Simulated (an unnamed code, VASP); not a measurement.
# HfS2: VASP beside the unnamed code, part 2 of 2

Wanted: the spread between two codes on one cell, functional and k mesh. The cell is taken from a series of runs on this material, whose earlier steps may have relaxed, scaled, displaced or heated it; both programs get it as it stands.

VASP 6.6.1 and the unnamed code.

So far: Starting point; VASP: zone-centre phonons, PBE with D3(BJ).

## (3) the unnamed code: zone-centre phonons, PBE with D3(BJ)

Level of this step: the unnamed code beside VASP: Kohn-Sham DFT, plane waves, PBE with D3(BJ) (unnamed code).

The unnamed code runs on its PAW soft_1 files.

The same cell, functional and mesh now go to the unnamed code, which takes its cutoff from its data sets.

Input file input.yaml:

```yaml
crystal:
  lattice:
    - [3.6020655026, 0.0, 0.0]
    - [-1.8010327513, 3.1194802314, 0.0]
    - [0.0, 0.0, 5.9411580732]
  atoms:
    - { symbol: S, position: [0.6666666667, 0.3333333333, 0.7537497605] }
    - { symbol: S, position: [0.3333333333, 0.6666666667, 0.2462502395] }
    - { symbol: Hf, position: [0.0, 0.0, 0.0] }
kpoints:
  mp_grid: { grid: [12, 12, 8] }
hamiltonian:
  xc: pbe
  dispersion: d3bj
  pseudopotentials: { kind: paw, paw: { folder: soft_1 } }
scf:
  occupations: { method: fixed }
output:
  eigenvalues: true
phonons:
  method: dfpt
  dielectric: true
  rigid_motions: translations
```

On the command line:

```
$ dft run input.yaml --threads 4 --pin off --max-ram 10240MiB --backend cpu --events-out ev --progress --plain --runs-dir out
```

Numbers of over 12 decimals in the logs are rounded to 6 here.

What it wrote:

```text
Engine: dft, aarch64-unknown-linux-gnu
Pseudopotentials: kind: paw
Pseudopotential: S, paw, valence charge 6, recommended cutoff 420 eV (normal), soft_1/S.paw
Pseudopotential: Hf, paw, valence charge 26, recommended cutoff 420 eV (normal), soft_1/Hf.paw
Functional definition: PBE
  parameter kappa = 0.804
  parameter beta = 0.066725
  exchange = pbe_x(kappa = kappa, mu = beta*pi^2/3)
  correlation = pbe_c(beta = beta)
Crystal: 3 atoms, lattice volume = 66.758 Å³
Basis set: ecut = 420 eV, 1291 PW (Γ), exchange–correlation on 50×50×80 points (8 copies of the dense FFT grid, shifted against one another)
Bands: 23, of which v1, the nominal top of the filled ones, is band 19 counted from 1 (18 counted from 0)
Symmetry: 12 space group operations
k-points: 320 of 1152 (irreducible under 2 space group operations, time reversal used)
Non-local potential: S, projectors of the file, l = 0: 2, l = 1: 2, l = 2: 1
Non-local potential: Hf, projectors of the file, l = 0: 3, l = 1: 2, l = 2: 2, l = 3: 3
PAW form: soft (Blöchl's): semilocal exchange-correlation on the pseudo side does not see the compensation charge
PAW one-centre angular grid: S, 110 points (default); XC on 64 Gauss nodes
PAW one-centre angular grid: Hf, 590 points (default); XC on 64 Gauss nodes
Initial density: superposition of atomic densities (chi_scale 0.1, normalization cell, long waves kept (reshape's long-wave potential 0.08 eV rms))
Initial wavefunctions: pseudopotential atomic-orbital guess
Functional: x = pbe(κ = 0.804, μ = 0.219515), c = pbe(β = 0.066725)
SCF iter   1: F=—  HF=-17533.608891 eV  |F-HF|=—  |Δ(HF+E_count)|=         —  Δρ=6.09e-2  dr2=7.52e0  ethr=3.10e-3  ⟨swp⟩=4.8  Hψ=28998  notcnv=0  defer=594
preconditioner: auto → Resta (q_TF=auto, 2.484 Å⁻¹)  ε∞=5.0  [insulator: Δε(μ)=0.379 eV  Ē_g=12.381 eV  n_scr=22 (ndim 8)  ℏωp=24.9 eV  f_vac=0.025  ε∞_Penn≈5.0]
SCF iter   2: F=—  HF=-17532.195924 eV  |F-HF|=—  |Δ(HF+E_count)|=    1.41e0  Δρ=2.41e-2  dr2=6.40e-1  ethr=3.10e-3  ⟨swp⟩=3.2  Hψ=16904  notcnv=0  defer=561
SCF iter   3: F=—  HF=-17532.023805 eV  |F-HF|=—  |Δ(HF+E_count)|=   1.72e-1  Δρ=1.21e-2  dr2=1.41e-1  ethr=1.68e-3  ⟨swp⟩=2.0  Hψ=12810  notcnv=0  defer=618
SCF iter   4: F=—  HF=-17531.997464 eV  |F-HF|=—  |Δ(HF+E_count)|=   2.63e-2  Δρ=5.70e-3  dr2=2.25e-2  ethr=3.72e-4  ⟨swp⟩=2.0  Hψ=14109  notcnv=0  defer=618
SCF iter   5: F=—  HF=-17531.998720 eV  |F-HF|=—  |Δ(HF+E_count)|=   1.26e-3  Δρ=1.95e-3  dr2=2.76e-3  ethr=5.91e-5  ⟨swp⟩=2.0  Hψ=12704  notcnv=0  defer=635
SCF iter   6: F=—  HF=-17532.000345 eV  |F-HF|=—  |Δ(HF+E_count)|=   1.63e-3  Δρ=4.58e-4  dr2=1.82e-4  ethr=7.27e-6  ⟨swp⟩=2.0  Hψ=12803  notcnv=0  defer=635
SCF iter   7: F=—  HF=-17532.000667 eV  |F-HF|=—  |Δ(HF+E_count)|=   3.22e-4  Δρ=1.17e-4  dr2=1.76e-5  ethr=4.78e-7  ⟨swp⟩=2.0  Hψ=13734  notcnv=0  defer=538
SCF iter   8: F=—  HF=-17532.000700 eV  |F-HF|=—  |Δ(HF+E_count)|=   3.34e-5  Δρ=3.03e-5  dr2=6.72e-7  ethr=4.63e-8  ⟨swp⟩=2.0  Hψ=12164  notcnv=0  defer=311
SCF iter   9: F=—  HF=-17532.000701 eV  |F-HF|=—  |Δ(HF+E_count)|=   7.10e-7  Δρ=9.03e-6  dr2=7.42e-8  ethr=1.77e-9  ⟨swp⟩=2.1  Hψ=13431  notcnv=0  defer=112
SCF iter  10: F=—  HF=-17532.000701 eV  |F-HF|=—  |Δ(HF+E_count)|=   1.89e-7  Δρ=2.68e-6  dr2=8.39e-9  ethr=1.95e-10  ⟨swp⟩=2.0  Hψ=12170  notcnv=0  defer=113
SCF iter  11: F=—  HF=-17532.000701 eV  |F-HF|=—  |Δ(HF+E_count)|=   8.61e-9  Δρ=1.21e-6  dr2=2.04e-9  ethr=2.21e-11  ⟨swp⟩=2.0  Hψ=12160  notcnv=0  defer=114
SCF iter  12: F=-17532.000701 eV  HF=-17532.000701 eV  |F-HF|=1.46e-11  |Δ(HF+E_count)|=  5.02e-10  Δρ=3.03e-7  dr2=8.92e-11  ethr=1.00e-12  ⟨swp⟩=10.7  Hψ=56244  notcnv=0
SCF 1 converged in 12 iterations: F = -17532.000701 eV  dr2 = 8.92e-11
  greatest PAW one-centre occupation: 0.999 electrons in one spin orbital (limit 2), on the Hf atom at site 2 (counted from 0), in its partial waves of l = 0
DFPT response loops at Γ: preconditioner auto → Resta (q_TF=auto, 2.484 Å⁻¹)  ε∞=7.8 (no band partly filled); β = 1.00, the filter's whole step (`scf.mixing.beta` (0.50) is not read by the response loops at its default; to damp them type it under 1.00, their step now; it binds the ground state too); Broyden in place of MSR1
── the response to a field inside a basis, on 12×12×8 k-points: an SCF that follows is theirs, and a resumed run solves both again ──
Bands: 20, of which v1, the nominal top of the filled ones, is band 19 counted from 1 (18 counted from 0)
k-points: 312 of 1152 (irreducible under 4 space group operations)
Initial density: handed on by an earlier stage of this run
Initial wavefunctions: pseudopotential atomic-orbital guess (no wavefunctions were taken with the density)
Eigensolver: Dense (312 Hₖ)
SCF iter   1: F=—  HF=-17531.996145 eV  |F-HF|=—  |Δ(HF+E_count)|=         —  Δρ=1.02e-4  dr2=1.18e-6  ethr=1.00e-1
preconditioner: auto → Resta (q_TF=auto, 2.484 Å⁻¹)  ε∞=7.2  [insulator: Δε(μ)=1.049 eV  Ē_g=10.017 eV  n_scr=22 (ndim 8)  ℏωp=24.9 eV  f_vac=0.071  ε∞_Penn≈7.2]
SCF iter   2: F=—  HF=-17531.996144 eV  |F-HF|=—  |Δ(HF+E_count)|=   6.19e-7  Δρ=6.93e-5  dr2=1.56e-6  ethr=3.10e-9
SCF iter   3: F=—  HF=-17531.996144 eV  |F-HF|=—  |Δ(HF+E_count)|=   2.37e-7  Δρ=3.52e-5  dr2=2.19e-7  ethr=3.10e-9
SCF iter   4: F=-17531.996145 eV  HF=-17531.996144 eV  |F-HF|=3.60e-8  |Δ(HF+E_count)|=   2.16e-7  Δρ=1.48e-5  dr2=5.01e-8  ethr=5.76e-10
SCF 1 converged in 4 iterations: F = -17531.996145 eV  dr2 = 5.01e-8
DFPT response loops at Γ: preconditioner auto → Resta (q_TF=auto, 2.484 Å⁻¹)  ε∞=7.6 (no band partly filled); β = 1.00, the filter's whole step (`scf.mixing.beta` (0.50) is not read by the response loops at its default; to damp them type it under 1.00, their step now; it binds the ground state too); Broyden in place of MSR1
SCF converged after 12 iterations
Free energy (F): -17532.000701 eV
Harris-Foulkes:  -17532.000701 eV  (|F-HF|=1.46e-11)
Internal energy: -17532.000701 eV  (E = F + TS)
E sigma→0 (E₀):  -17532.000701 eV
Fermi energy:    8.488209 eV
--- Per-component energies (eV) ---
  E_band       = -229.204764
  E_kinetic    = 616.731268
  E_local      = -9515.524887  (includes V_loc(G=0)·N_el)
  E_nonlocal   = 130.090413
  E_hartree    = 4519.188017
  E_xc         = -444.136920
  E_vxc        = -419.888137  (∫ρ·V_xc dr)
  E_paw        = -8914.880684  (= ΣΔE_a)
  E_vpaw       = -78.990297  (= ΣTr[D̂ρ^β])
  E_aug_tail   = 0.000080  (compensation charges beyond the density's cutoff)
  E_ewald      = -3922.477238
  E_disp       = -0.990751  (pairwise vdW)
  E_smearing   = -0.000000  (= −TS)
  E_closure    = -0.000000  (closes the sum)
  Σ components = -17532.000701   (vs F -17532.000701, Δ=0.00e0)
--- Band table (eV; the first three rows and the last of 320) ---
  k-point 0: bands = [... 15 lower, 5.7839, 8.4659, 8.4704, 8.4704, 10.4996, 10.4996, 11.0148, 13.8641]
  k-point 1: bands = [... 15 lower, 5.7894, 8.1984, 8.4513, 8.4513, 10.4938, 10.4938, 11.1055, 13.9199]
  k-point 2: bands = [... 15 lower, 5.8029, 7.5915, 8.4056, 8.4056, 10.4797, 10.4797, 11.2472, 14.0599]
  k-point 319: bands = [... 15 lower, 5.7813, 6.1471, 6.5563, 7.1131, 11.0463, 11.2324, 12.6760, 13.8961]
--- Phonons (Γ-DFPT): 4 representative perturbations + reference, on 320 of 1152 k-points (Σ response iterations 15) ---
  k mesh reduced under 2 symmetry operations, with k and −k counted as one. Each operation leaves every solved perturbation unchanged. A smaller set is not considered because the run solves the response to a homogeneous field
  ASR residual: 1.612e-4 → 0.000e0 eV/Å²; symmetrization residual: 8.234e-5 eV/Å²
  pairwise dispersion correction: d3bj (s6 = 1.0, s8 = 0.7875, a1 = 0.4289, a2_bohr = 4.4407), with the weights of each atom's references fixed at the reference crystal's, and the forces and stress that the weights' published response gives there kept as a pressure on the atom's counted neighbours (hamiltonian.dispersion)
  ASR residual per site (eV/Å²): 6.93e-5 6.93e-5 1.61e-4
  Γ frequencies (cm⁻¹): 0.00 0.00 0.00 148.35 148.35 254.54 254.54 305.86 327.47
  ε∞ (high-frequency dielectric tensor):
       10.398354    -0.000000     0.000000
       -0.000000    10.398354     0.000000
        0.000000     0.000000     5.244675
  ε⁰ (static dielectric tensor: ions relaxed, cell fixed):
       42.367394    -0.000000     0.000000
       -0.000000    42.367394    -0.000000
        0.000000    -0.000000     5.827058
  ε⁰ − ε∞ (ionic part):
       31.969040    -0.000000     0.000000
       -0.000000    31.969040    -0.000000
        0.000000    -0.000000     0.582383
  softest optical mode at Γ: 148.35 cm⁻¹; the repairs (sum rule, projections) moved no ω² at Γ by more than (2.62 cm⁻¹)²
  Born effective charges Z* (e; rows j = field, columns β = displacement):
    site 0:
        -3.35507   -0.00000   -0.00000
        -0.00000   -3.35507   -0.00000
        -0.00000   -0.00000   -0.93365
    site 1:
        -3.35507    0.00000   -0.00000
        -0.00000   -3.35507   -0.00000
        -0.00000   -0.00000   -0.93365
    site 2:
         6.71014   -0.00000    0.00000
         0.00000    6.71014    0.00000
         0.00000    0.00000    1.86729
  Z* charge neutrality: 3.607e-3 e pre-enforcement
  solved inside a basis spanned on kpoints, on 12×12×8 k-points, its susceptibility summed on 16×16×8: ε∞ is read to err by 3.9e-2, Z* by 4.9e-2 e (field_mesh: kpoints solves on kpoints); Z* is corrected for what the basis lacks
  optical modes at Γ without the LO–TO term, one row a degenerate level:
      ω (cm⁻¹)  modes    IR ((D/Å)²/amu)
        148.35      2            44.0413
        254.54      2             0.0000
        305.86      1             1.7053
        327.47      1             0.0000
  optical modes at Γ + LO–TO along q̂ = [1.0000, 0.0000, 0.0000]:
      ω (cm⁻¹)  modes    IR ((D/Å)²/amu)
        148.35      1            22.0206
        254.54      2             0.0000
[...]
optical modes at Γ + LO–TO along q̂ = [0.0000, 1.0000, 0.0000]:
      ω (cm⁻¹)  modes    IR ((D/Å)²/amu)
[...]
254.54      2             0.0000
        299.44      1            22.0206
        305.86      1             1.7053
        327.47      1             0.0000
  optical modes at Γ + LO–TO along q̂ = [0.0000, 0.0000, 1.0000]:
      ω (cm⁻¹)  modes    IR ((D/Å)²/amu)
        148.35      2            44.0413
        254.54      2             0.0000
        322.39      1             1.7053
        327.47      1             0.0000
```

It took 2.1 min on 4 threads of Arm Neoverse V2, shared host; peak memory 2 GiB.

The column dr2 measures how far the density is from self-consistency, as an energy; F and HF (Harris–Foulkes) agree once it is small.

## (4) Differences

Known differences besides the potentials themselves: fixed occupations in the unnamed code, narrow Gaussian smearing in VASP; the data sets hold 38 valence electrons in the unnamed code (on its PAW soft_1 files) and 22 in VASP; the cutoff is 420 eV in the unnamed code and 500 eV in VASP; the unnamed code takes the dispersion share of the force constants at frozen C6 weights, VASP differentiates the full forces; VASP uses finite displacements, the unnamed code perturbation theory. Total energies have different zeros and are not compared.

Compared:

```csv
quantity,unnamed code,VASP,difference
optical mode 1 to 2 (cm⁻¹),148.3,146.2,+1.46 %
optical mode 3 to 4 (cm⁻¹),254.5,253.6,+0.36 %
optical mode 5 (cm⁻¹),305.9,306.2,-0.10 %
optical mode 6 (cm⁻¹),327.5,327.4,+0.01 %
```

Modes are paired by rising frequency, not by their patterns, so a pair may set unlike modes beside each other; they are those without the splitting of longitudinal modes.

## (5) Results

| Property | Result |
| --- | --- |
| r.m.s. difference of the optical zone-centre modes, each program's sorted by frequency (zone-centre phonons, PBE with D3(BJ)) | 1.3 cm⁻¹ |
| difference in optical mode 1 to 2 (zone-centre phonons, PBE with D3(BJ)) | +1.5 % |

What this shows: The r.m.s. difference of the optical zone-centre modes, each program's sorted by frequency is 1.3 cm⁻¹ (zone-centre phonons, PBE with D3(BJ)). The data sets hold unlike numbers of valence electrons (38 in the unnamed code and 22 in VASP), so part of the differences may come from the potentials. Among the rows given in per cent, the largest difference of the zone-centre phonons, PBE with D3(BJ) pair is in optical mode 1 to 2, +1.5 %. How closely two codes agree says nothing of how well the functional describes the real material.

[Lines on the potential files, build, host, timing and source positions are cut from VASP's logs without a mark.]

[Logs are printed without paths, hosts, clocks, repeated set-up lines and the standing remarks that a program may print on its own settings, such as how far it seeks lower states.]

[Hosts, paths, dates, database ids (printed as entryN), source tags and the programs' standing remarks are cut or masked in the printed files.]

[VASP runs that did not converge can be left out without a line of their own.]
